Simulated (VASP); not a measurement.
# ZrHg (P4/mmm) in VASP: notebook, part 2 of 2

VASP 6.6.1.

**5. Relaxation of cell and atoms, PBEsol, target pressure 20 GPa, at which the enthalpy is minimised**

This run uses another cell than the first one, of 17.92 Å³/atom, 0.996 times its volume.

INCAR reads:

```
SYSTEM = ZrHg
PREC = Accurate ; ENCUT = 600
EDIFF = 1E-7 ; ISMEAR = 0
SIGMA = 0.1 ; LREAL = .FALSE.
LASPH = .TRUE. ; NELM = 100
ALGO = Normal ; ISIF = 3
LWAVE = .FALSE. ; LCHARG = .FALSE.
GGA = PS ; IBRION = 2
NSW = 70 ; EDIFFG = -0.008
PSTRESS = 200.0
```

KPOINTS reads:

```
Automatic mesh
0
G
  14 14 10
  0 0 0
```

POSCAR reads:

```
ZrHg
1.0
    2.9526635416      0.0000000000      0.0000000000
    0.0000000000      2.9526635416      0.0000000000
    0.0000000000      0.0000000000      4.1098741173
Zr Hg
1 1
Direct
    0.5000000000      0.5000000000      0.5000000000
    0.0000000000      0.0000000000      0.0000000000
```

Potentials or basis: VASP PAW PBE potentials, release 64 (Zr_sv, Hg).

Run with:

```console
cat potpaw_PBE.64/Zr_sv/POTCAR potpaw_PBE.64/Hg/POTCAR > POTCAR
mpirun -np 1 vasp_std > vasp.out
```

OUTCAR:

```text
SYSTEM = ZrHg
   PREC = Accurate
   ENCUT = 600
   EDIFF = 1E-7
   ISMEAR = 0
   LREAL = .FALSE.
   LASPH = .TRUE.
   NELM = 100
   ISIF = 3
   GGA = PS
   IBRION = 2
   NSW = 70
   EDIFFG = -0.008
   PSTRESS = 200.0

 ion  position               nearest neighbor table
   1  0.500  0.500  0.500-   2 2.93   2 2.93   2 2.93   2 2.93   2 2.93   2 2.93   2 2.93   2 2.93

   2  0.000  0.000  0.000-   1 2.93   1 2.93   1 2.93   1 2.93   1 2.93   1 2.93   1 2.93   1 2.93

  LATTYP: Found a simple tetragonal cell.
 ALAT       =     2.9526635416
 C/A-ratio  =     1.3919209078

  Lattice vectors:

 A1 = (   2.9526635416,   0.0000000000,   0.0000000000)
 A2 = (   0.0000000000,   2.9526635416,   0.0000000000)
 A3 = (   0.0000000000,   0.0000000000,   4.1098741173)

Analysis of symmetry for initial positions (statically):
=====================================================================
 Subroutine PRICEL returns:
 Original cell was already a primitive cell.

 Routine SETGRP: Setting up the symmetry group for a
 simple tetragonal supercell.

 Subroutine GETGRP returns: Found 16 space group operations
 (whereof 16 operations were pure point group operations)
[... 168 lines left out ...]

------------------------ aborting loop because EDIFF is reached ----------------------------------------

  FORCE on cell =-STRESS in cart. coord.  units (eV):
  Direction    XX          YY          ZZ          XY          YZ          ZX
  --------------------------------------------------------------------------------------
  -------------------------------------------------------------------------------------
  Total        4.7926128      4.7926128      5.0521284      0.0000000     -0.0000000      0.0000000
  in kB      214.3021278    214.3021278    225.9063916      0.0000000     -0.0000000      0.0000000
  external PRESSURE =      18.1702157 kB  Pullay stress =     200.0000000 kB
[... 139 lines left out ...]
--------------------------------------- Ionic step        5  -------------------------------------------

 number of electron      23.9999999 magnetization

 Free energy of the ion-electron system (eV)
  ---------------------------------------------------
  ext. energy  EPLUGINS =         0.00000000
  ---------------------------------------------------
  free energy    TOTEN  =        -9.98024546 eV

  energy without entropy =       -9.97292141  energy(sigma->0) =       -9.97658344

 E-fermi :   8.6557     XC(G=0): -12.5198

 val. band max:        8.6460225566   @ k =   0.3571   0.0714   0.3000
 cond. band min:       8.6753144508   @ k =   0.4286   0.2857   0.0000
 fundamental gap:      0.0292918943
 Fermi energy:         8.6557350409

 k-point     1 :       0.0000    0.0000    0.0000
  band No.  band energies     occupation
      1     -39.9028      2.00000
      2     -18.1714      2.00000
      3     -17.4175      2.00000
      4     -17.4175      2.00000
      5      -1.3700      2.00000
      6      -0.5720      2.00000
[... 433 lines left out ...]
      3     -18.0168      2.00000
      4     -17.7637      2.00000
      5       0.2725      2.00000
      6       0.3182      2.00000
[... 8 lines left out ...]
     15      11.3406      0.00000
     16      14.1107      0.00000

 [... further k-points ...]
[... 5 lines left out ...]
  --------------------------------------------------------------------------------------
  -------------------------------------------------------------------------------------
  Total        4.5058408      4.5058408      4.5065520      0.0000000     -0.0000000      0.0000000
  in kB      199.8361567    199.8361567    199.8677005      0.0000000     -0.0000000      0.0000000
  external PRESSURE =      -0.1533287 kB  Pullay stress =     200.0000000 kB
[... 21 lines left out ...]
  energy  without entropy=       -9.9729214069  energy(sigma->0) =       -9.97658344

  enthalpy is  TOTEN    =        -5.4707103748 eV   P V=        4.5095350888

 reached required accuracy - stopping structural energy minimisation
```

OSZICAR:

```text
N       E                     dE             d eps       ncg     rms          rms(c)
DAV:   1     0.223106822208E+03    0.22311E+03   -0.14867E+04  7016   0.172E+03
DAV:   2    -0.138319700732E+01   -0.22449E+03   -0.22108E+03  8432   0.434E+02
DAV:   3    -0.105605283447E+02   -0.91773E+01   -0.91079E+01 11752   0.805E+01
[... 44 lines left out ...]
DAV:   2    -0.998059159930E+01    0.92466E-03   -0.15259E-03  7584   0.357E-01    0.108E-01
DAV:   3    -0.998024856333E+01    0.34304E-03   -0.62301E-04  8120   0.208E-01    0.309E-02
DAV:   4    -0.998024496288E+01    0.36004E-05   -0.29203E-05  8344   0.459E-02    0.188E-02
DAV:   5    -0.998024545409E+01   -0.49121E-06   -0.27645E-06  8856   0.148E-02    0.433E-03
DAV:   6    -0.998024546365E+01   -0.95538E-08   -0.17023E-07  5608   0.397E-03
   5 F= -.54707104E+01 E0= -.54670483E+01  d E =-.473634E-03
```

CONTCAR:

```text
ZrHg
   1.00000000000000
     2.9511243301316834    0.0000000000000000    0.0000000000000000
     0.0000000000000000    2.9511243301316834   -0.0000000000000000
     0.0000000000000000   -0.0000000000000000    4.1479865935064888
  Zr              Hg
     1     1
Direct
     0.5000000000000000    0.5000000000000000    0.5000000000000000
     0.0000000000000000    0.0000000000000000    0.0000000000000000

  0.00000000E+00  0.00000000E+00  0.00000000E+00
  0.00000000E+00  0.00000000E+00  0.00000000E+00
```

Wall time 4.8 min (1 thread of Intel Xeon Platinum 8259CL at 2.50GHz (Skylake/Cascade Lake), shared host); peak memory 0.3 GiB.

What came out:

```yaml
Free_energy: -9.9802 eV
Relaxed_volume: 18.06 Å³/atom
Relaxed_cell: a = 2.951 Å, b = 2.951 Å, c = 4.148 Å, α = 90.00°, β = 90.00°, γ = 90.00°
Space_group_after_relaxing_to_0.05_Å: P4/mmm (No. 123)
Energy_change_on_relaxing_the_enthalpy_is_what_falls: -19.6 meV/atom
Ionic_steps: 5
Pressure_after_relaxing: 20.0 GPa
Band_gap_on_the_k_mesh: none (metal or under the smearing width)
```

The path:
```
step  energy change (eV)  largest force (eV/Å)  pressure (GPa)  volume (Å³)
   1              0.0000                0.0000           21.82        35.83
   2             -0.1253                0.0000           15.92        36.89
   3             -0.0435                0.0000           19.88        36.16
   4             -0.0415                0.0000           19.93        36.14
   5             -0.0393                0.0000           19.98        36.13
```

Final structure:
```
CELL_PARAMETERS angstrom
2.95112 0.00000 0.00000
0.00000 2.95112 0.00000
0.00000 0.00000 4.14799
ATOMIC_POSITIONS crystal
Zr 0.50000 0.50000 0.50000
Hg 0.00000 0.00000 0.00000
```

Levels at points of the mesh, in eV from the Fermi level:
```
           k point  band 8  band 9  band 10  band 11  band 12  band 13  band 14  band 15  band 16
(0.00, 0.00, 0.00)   -7.53   -7.53    -6.90    -1.20    -0.82     1.25     3.98     3.98     5.33
(0.50, 0.00, 0.00)   -7.61   -7.30    -4.21    -3.38    -2.12    -0.89     2.03     3.70     7.46
(0.50, 0.50, 0.00)   -8.24   -6.09    -2.88     0.67     0.67     1.83     1.83     2.48     5.35
(0.00, 0.00, 0.50)   -7.38   -6.88    -6.83    -4.90    -1.60     0.79     2.36     2.36     5.21
(0.50, 0.00, 0.50)   -7.63   -7.45    -4.25    -1.72    -0.61     0.15     2.86     3.54     4.10
(0.50, 0.50, 0.50)   -7.27   -6.09    -3.49    -2.58    -2.58     0.75     2.99     7.27     7.88
```

Caveat: the cell is relaxed towards a set pressure, so the enthalpy falls and the energy may rise; the PAW data sets were made with another functional, which shifts forces and pressure a little. Spin-orbit coupling is left out, which matters for the levels of Hg.

**6. Summary**

| task | cell | cutoff (eV) | target pressure | gap on the mesh (eV) | pressure (GPa) |
| --- | --- | --- | --- | --- | --- |
| single point | uniaxial strain along c, a, b and atoms relaxed: -3.0 % | 520 | - | none | 2.7 |
| single point | biaxial strain in the a-b plane, c and atoms relaxed: +4.5 % | 520 | - | none | -5.4 |
| single point | P4/mmm, 17.98 Å³/atom | 520 | - | none | 20.8 |
| relaxation of cell and atoms | relaxed to 20 GPa | 600 | 20 GPa | none | 20.0 |

Alike in all rows: level PBEsol; potentials or basis VASP PAW PBE potentials, release 64 (Zr_sv, Hg); no spin polarisation; k mesh 14 × 14 × 10; smearing gaussian 0.1 eV.

Caveats: the PAW data sets were made with another functional, which shifts forces and pressure a little (some runs); so large a pressure means that the cell lies far from this level's equilibrium, or that cutoff or potentials fall short (some runs); the potentials were made for another functional, which shifts forces and pressure (some runs); the cell is relaxed towards a set pressure, so the enthalpy falls and the energy may rise (some runs).

Absolute energies hang on the potentials; compare differences alone.
